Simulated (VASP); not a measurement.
# Lu2C (P6/mmm) in VASP: relaxation of cell and atoms with PBE

Aim: the relaxation of cell and atoms of Lu2C with PBE.

All numbers are computed with VASP 6.6.1; they aren't measurements. Logs are shortened: lines on timing, memory, paths and dates and some standing lists are left out, and cuts for length are marked.

### 1 The cell of the first run

It takes space group P6/mmm (No. 191, hexagonal). Conventional cell: a = 3.854 Å, b = 3.854 Å, c = 3.949 Å, α = 90.00°, β = 90.00°, γ = 120.00°. Lu (site symmetry -6m2) has 3 Lu at 2.23 Å as nearest neighbours. Around C (site symmetry 6/mmm) lie 12 Lu at 2.97 Å.

The cell was built by a generator and needn't be a form met in nature.

### 2 Relaxation of cell and atoms, PBE (species swapped into the CrB2 type (P6/mmm, No. 191))

The input, INCAR:

```
ALGO = Normal ; EDIFF = 1E-6
EDIFFG = -0.04 ; ENCUT = 600
GGA = PE ; IBRION = 2
ISIF = 3 ; ISMEAR = 0
LASPH = True ; LCHARG = False
LREAL = False ; LWAVE = False
NELM = 100 ; NSW = 90
PREC = Accurate ; SIGMA = 0.1
```

The input, KPOINTS:

```
k-points
0
Gamma
  6 6 4
```

The input, POSCAR:

```
Lu2C
1.0
    3.8541545600      0.0000000000      0.0000000000
   -1.9270772800      3.3377957600      0.0000000000
    0.0000000000      0.0000000000      3.9486860200
Lu C
2 1
Direct
    0.6666666700      0.3333333300      0.5000000000
    0.3333333300      0.6666666700      0.5000000000
    0.0000000000      0.0000000000      0.0000000000
```

Potentials or basis: VASP PAW PBE potentials, release 64 (Lu, C).

Started as:

```bash
cat potpaw_PBE.64/Lu/POTCAR potpaw_PBE.64/C/POTCAR > POTCAR
mpirun -np 1 vasp_std > vasp.out
```

OUTCAR:

```text
EDIFF = 1E-6
   EDIFFG = -0.04
   ENCUT = 600
   GGA = PE
   IBRION = 2
   ISIF = 3
   ISMEAR = 0
   LASPH = True
   LREAL = False
   NELM = 100
   NSW = 90
   PREC = Accurate

 ion  position               nearest neighbor table
   1  0.667  0.333  0.500-   2 2.23   2 2.23   2 2.23
   2  0.333  0.667  0.500-   1 2.23   1 2.23   1 2.23
   3  0.000  0.000  0.000-

  LATTYP: Found a hexagonal cell.
 ALAT       =     3.8541545600
 C/A-ratio  =     1.0245271586

  Lattice vectors:

 A1 = (   3.8541545600,   0.0000000000,   0.0000000000)
 A2 = (  -1.9270772800,   3.3377957600,   0.0000000000)
 A3 = (   0.0000000000,   0.0000000000,   3.9486860200)

Analysis of symmetry for initial positions (statically):
=====================================================================
 Subroutine PRICEL returns:
 Original cell was already a primitive cell.

 Routine SETGRP: Setting up the symmetry group for a
 hexagonal supercell.

 Subroutine GETGRP returns: Found 24 space group operations
 (whereof 24 operations were pure point group operations)
 out of a pool of 24 trial point group operations.

The static configuration has the point symmetry D_6h.

Analysis of symmetry for dynamics (positions and initial velocities):
=====================================================================
 Subroutine PRICEL returns:
 Original cell was already a primitive cell.

 Routine SETGRP: Setting up the symmetry group for a
 hexagonal supercell.

 Subroutine GETGRP returns: Found 24 space group operations
 (whereof 24 operations were pure point group operations)
 out of a pool of 24 trial point group operations.

The dynamic configuration has the point symmetry D_6h.

 Subroutine INISYM returns: Found 24 space group operations
 (whereof 24 operations are pure point group operations),
 and found     1 'primitive' translations

----------------------------------------------------------------------------------------

                                     Primitive cell

  volume of cell :      50.7974

  direct lattice vectors                    reciprocal lattice vectors
     3.854154560  0.000000000  0.000000000     0.259460274  0.149799459  0.000000000
    -1.927077280  3.337795760  0.000000000     0.000000000  0.299598919  0.000000000
     0.000000000  0.000000000  3.948686020     0.000000000  0.000000000  0.253248801

  length of vectors
     3.854154560  3.854154561  3.948686020     0.299598919  0.299598919  0.253248801

  position of ions in fractional coordinates (direct lattice)
     0.666666670  0.333333330  0.500000000
     0.333333330  0.666666670  0.500000000
     0.000000000  0.000000000  0.000000000

  ion indices of the primitive-cell ions
   primitive index   ion index
                 1           1
                 2           2
                 3           3

----------------------------------------------------------------------------------------

 KPOINTS: k-points

Automatic generation of k-mesh.
 Grid dimensions read from file:
 generate k-points for:    6    6    4

 Generating k-lattice:

  Cartesian coordinates                     Fractional coordinates (reciprocal lattice)
     0.043243379  0.024966577  0.000000000     0.166666667  0.000000000  0.000000000
     0.000000000  0.049933153  0.000000000     0.000000000  0.166666667  0.000000000
     0.000000000  0.000000000  0.063312200     0.000000000  0.000000000  0.250000000

  Length of vectors
     0.049933153  0.049933153  0.063312200

  Shift w.r.t. Gamma in fractional coordinates (k-lattice)
     0.000000000  0.000000000  0.000000000

 Subroutine IBZKPT returns following result:
 ===========================================

 Found     21 irreducible k-points:

 Following reciprocal coordinates:
            Coordinates               Weight
  0.000000  0.000000  0.000000      1.000000
  0.166667  0.000000  0.000000      6.000000
  0.333333  0.000000  0.000000      6.000000
  0.500000  0.000000  0.000000      3.000000
  0.166667  0.166667  0.000000      6.000000
  0.333333  0.166667  0.000000     12.000000
[... 13 lines left out ...]
  0.333333  0.166667  0.500000     12.000000
  0.333333  0.333333  0.500000      2.000000
   k-points           NKPTS =     21   k-points in BZ     NKDIM =     21   number of bands    NBANDS=     32
   number of dos      NEDOS =    301   number of ions     NIONS =      3
   total plane-waves  NPLWV =  32768
   dimension x,y,z NGX =    32 NGY =   32 NGZ =   32
   dimension x,y,z NGXF=    64 NGYF=   64 NGZF=   64
   ions per type =               2   1
   NGX,Y,Z   is equivalent  to a cutoff of  13.80, 13.80, 13.47 a.u.
   NGXF,Y,Z  is equivalent  to a cutoff of  27.61, 27.61, 26.95 a.u.
 SYSTEM =  unknown system
   PREC   = accura    normal or accurate (medium, high low for compatibility)
   ISTART =      0    job   : 0-new  1-cont  2-samecut
   ICHARG =      2    charge: 1-file 2-atom 10-const
   ISPIN  =      1    spin polarized calculation?
   LNONCOLLINEAR =      F non collinear calculations
   LSORBIT =      F    spin-orbit coupling
   LASPH  =      T    aspherical Exc in radial PAW
   ENCUT  =  600.0 eV  44.10 Ry    6.64 a.u.   7.70  7.70  7.89*2*pi/ulx,y,z
   NELM   =    100;   NELMIN=  2; NELMDL= -5     # of ELM steps
   EDIFF  = 0.1E-05   stopping-criterion for ELM
   LREAL  =      F    real-space projection
   EDIFFG = -.4E-01   stopping-criterion for IOM
   NSW    =     90    number of steps for IOM
   IBRION =      2    ionic relax: 0-MD 1-quasi-New 2-CG
   NFREE  =      1    steps in history (QN), initial steepest desc. (CG)
   ISIF   =      3    stress and relaxation
   ISYM   =      2    0-nonsym 1-usesym 2-fastsym
   POTIM  = 0.5000    time-step for ionic-motion
   TEBEG  =    0.0;   TEEND  =   0.0 temperature during run
   PSTRESS=    0.0 pullay stress
   NELECT =      54.0000    total number of electrons
   NUPDOWN=      -1.0000    fix difference up-down
   EMIN   =  10.00;   EMAX   =-10.00  energy-range for DOS
   EFERMI =   0.00;   METHOD = LEGACY
   ISMEAR =     0;   SIGMA  =   0.10  broadening in eV -4-tet -1-fermi 0-gaus
   EFERMI_NEDOS =   21; number of points for ismear=-14 and -15
   IALGO  =     38    algorithm
   IMIX   =      4    mixing-type and parameters
     AMIX     =   0.40;   BMIX     =  1.00
     AMIX_MAG =   1.60;   BMIX_MAG =  1.00
  volume/ion in A,a.u.               =      16.93       114.27
  Fermi-wavevector in a.u.,A,eV,Ry     =   1.670804  3.157362 37.981848  2.791587
  Thomas-Fermi vector in A             =   2.756238
   LORBIT       =      0    0 simple, 1 ext, 2 COOP (PROOUT), +10 PAW based schemes
   GGA     = PE    functional components
   LHFCALC =     F    Hartree Fock is set to
   AEXX    =    0.0000 exact exchange contribution
   IVDW    =     0    specifies the selected vdW correction
   LEPSILON=     F    determine dielectric tensor
   LRPA    =     F    only Hartree local field effects (RPA)
 conjugate gradient relaxation of ions
 non-spin polarized calculation
 Gauss-broadening in eV      SIGMA  =   0.10
  energy-cutoff  :      600.00
  volume of cell :       50.80
 maximum number of plane-waves:      1720
 NGX is ok and might be reduce to    32
   NGX = 15   NGY = 15   NGZ = 15

--------------------------------------- Ionic step        1  -------------------------------------------

 number of electron      53.9999983 magnetization

 Free energy of the ion-electron system (eV)
  ---------------------------------------------------
  ext. energy  EPLUGINS =         0.00000000
  ---------------------------------------------------
  free energy    TOTEN  =        -7.44125552 eV

  energy without entropy =       -7.43423918  energy(sigma->0) =       -7.43774735

------------------------ aborting loop because EDIFF is reached ----------------------------------------

  FORCE on cell =-STRESS in cart. coord.  units (eV):
  Direction    XX          YY          ZZ          XY          YZ          ZX
  --------------------------------------------------------------------------------------
  -------------------------------------------------------------------------------------
  Total       19.9856923     19.9856923    -12.6014471      0.0000000      0.0000000      0.0000000
  in kB      630.3594838    630.3594842   -397.4564204      0.0000000      0.0000000      0.0000000
  external PRESSURE =     287.7541825 kB  Pullay stress =       0.0000000 kB
[... 207 lines left out ...]
  energy  without entropy=      -12.3807395738  energy(sigma->0) =      -12.38932095

--------------------------------------- Ionic step        7  -------------------------------------------

 number of electron      54.0000008 magnetization

 E-fermi :   2.7727     XC(G=0): -11.1566

 val. band max:        2.7322318155   @ k =   0.3333   0.1667   0.2500
 cond. band min:       2.7763033421   @ k =   0.5000   0.0000   0.5000
 fundamental gap:      0.0440715267
 Fermi energy:         2.7727029741

 k-point     1 :       0.0000    0.0000    0.0000
  band No.  band energies     occupation
      1     -53.8608      2.00000
      2     -53.6846      2.00000
      3     -25.0570      2.00000
      4     -25.0570      2.00000
      5     -24.0690      2.00000
      6     -24.0690      2.00000
[... 758 lines left out ...]
  energy  without entropy=      -12.3803630454  energy(sigma->0) =      -12.38921675

--------------------------------------- Ionic step        8  -------------------------------------------

 number of electron      54.0000007 magnetization

 Free energy of the ion-electron system (eV)
  ---------------------------------------------------
  ext. energy  EPLUGINS =         0.00000000
  ---------------------------------------------------
  free energy    TOTEN  =       -12.44378266 eV

  energy without entropy =      -12.42429971  energy(sigma->0) =      -12.43404118

 E-fermi :   3.1322     XC(G=0): -11.4319

 val. band max:        3.1030595236   @ k =   0.3333   0.3333   0.0000
 cond. band min:       3.1527968071   @ k =   0.5000   0.0000   0.5000
 fundamental gap:      0.0497372835
 Fermi energy:         3.1322373535

 k-point     1 :       0.0000    0.0000    0.0000
  band No.  band energies     occupation
      1     -53.5412      2.00000
      2     -53.3017      2.00000
      3     -24.8517      2.00000
      4     -24.8517      2.00000
      5     -23.6513      2.00000
      6     -23.6348      2.00000
[... 754 lines left out ...]
  FREE ENERGIE OF THE ION-ELECTRON SYSTEM (eV)
  ---------------------------------------------------
  free  energy   TOTEN  =       -12.4437826631 eV

  energy  without entropy=      -12.4242997050  energy(sigma->0) =      -12.43404118

 reached required accuracy - stopping structural energy minimisation
```

Wall time 6.4 min (1 thread of Intel Xeon Platinum 8259CL at 2.50GHz (Skylake/Cascade Lake), shared host); peak memory 0.21 GiB.

Results:

```yaml
Free_energy: -12.4438 eV
Relaxed_volume: 19.59 Å³/atom
Relaxed_cell: a = 4.775 Å, b = 4.775 Å, c = 2.975 Å, α = 90.00°, β = 90.00°, γ = 120.00°
Space_group_after_relaxing_to_0.05_Å: P6/mmm (No. 191)
Energy_gained_by_relaxing: 1667.5 meV/atom
Ionic_steps: 8
Pressure_after_relaxing: -0.1 GPa
Band_gap_on_the_k_mesh: none (metal or under the smearing width)
```

Step by step:
```csv
step,energy change (eV),largest force (eV/Å),pressure (GPa),volume (Å³)
1,0.0000,0.0000,28.78,50.80
2,-4.7425,0.0000,-6.09,70.72
3,-4.6346,0.0000,-4.32,66.82
4,-4.7671,0.0000,-5.41,68.91
5,-4.7730,0.0000,-5.78,69.22
6,-4.9566,0.0000,-2.39,62.33
7,-4.9568,0.0000,-2.26,62.03
8,-5.0025,0.0000,-0.07,58.76
```

Final structure:
```yaml
crystal:
  lattice:
    - [4.77524, 0.00000, 0.00000]
    - [-2.38762, 4.13548, 0.00000]
    - [0.00000, 0.00000, 2.97527]
  atoms:
    - { symbol: Lu, position: [0.66667, 0.33333, 0.50000] }
    - { symbol: Lu, position: [0.33333, 0.66667, 0.50000] }
    - { symbol: C, position: [0.00000, 0.00000, 0.00000] }
```

Caveat: the k mesh is coarse (spacing up to 0.40 Å⁻¹), so the values aren't converged; the volume moved by over 15 % at a fixed basis, so the end points are rough. The run has no spin-orbit coupling, so splittings on Lu are missing.
